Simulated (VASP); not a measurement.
Write the native input for VASP 6.6.1 that does the following.

```
Task                   : single point
Functional             : PBEsol
Potentials or basis    : VASP PAW PBE potentials, release 64 (Hf_pv, Mo_sv)
Cutoff                 : 400 eV
k mesh                 : 2 × 2 × 2
Occupations            : fermi-dirac, width 0.1 eV
Spin                   : no spin polarisation
Dipole correction      : no
Further INCAR settings : ALGO = Normal; EDIFF = 1e-06; NBANDS = 47
```

The structure of HfMo2 lies in POSCAR:

```
HfMo2
1.0
    0.0000000000      3.7775000000      3.7775000000
    3.7775000000      0.0000000000      3.7775000000
    3.7775000000      3.7775000000      0.0000000000
Hf Mo
2 4
Direct
    0.0019385837      0.0008238253     -0.0018970218
    0.2512521509      0.2479642621      0.2490382528
    0.6221012574      0.6243847783      0.6249729980
    0.1254448709      0.6240905361      0.6240206486
    0.6270030443      0.6216667108      0.1239385837
    0.6183628061      0.1287673064      0.6254180013
```

The input as run:

INCAR

```
PREC     = Accurate       # precision mode
ENCUT    = 400            # plane-wave cutoff, eV
EDIFF    = 1E-6           # SCF threshold, eV
ISMEAR   = -1             # smearing method
SIGMA    = 0.1            # smearing width, eV
LREAL    = False          # projectors in reciprocal space
LASPH    = True           # aspherical terms in the spheres
NELM     = 120            # most SCF steps
ALGO     = Normal         # electronic algorithm
ISIF     = 2              # what is computed and relaxed
LWAVE    = False          # write WAVECAR
LCHARG   = True           # write CHGCAR
GGA      = PS             # functional
LELF     = True           # ELF
LVHAR    = True         
NBANDS   = 47             # bands
GGA_COMPAT= False
```

KPOINTS

```
Automatic mesh
0
Gamma
  2 2 2
```

Potentials or basis: VASP PAW PBE potentials, release 64 (Hf_pv, Mo_sv).

The run is started by

```bash
$ cat potpaw_PBE.64/Hf_pv/POTCAR potpaw_PBE.64/Mo_sv/POTCAR > POTCAR
$ mpirun -np 1 vasp_std > vasp.out
```

It gave:

```yaml
Pressure: -4.9 GPa
Largest_force: 0.625 eV/Å
Band_gap_on_the_k_mesh: zero (bands 38 and 39 overlap by 1.39 eV)
```

Caveat: the k points lie up to 0.72 Å⁻¹ apart, too coarse for converged energies and pressures of a metal; the PAW data sets were made with another functional, which shifts forces and pressure a little; spin-orbit coupling is left out, which moves the levels of the heavy elements.

It took 48 s on 1 thread of Intel(R) Xeon(R) Processor (Emerald Rapids) (shared host), peak memory 0.2 GiB.
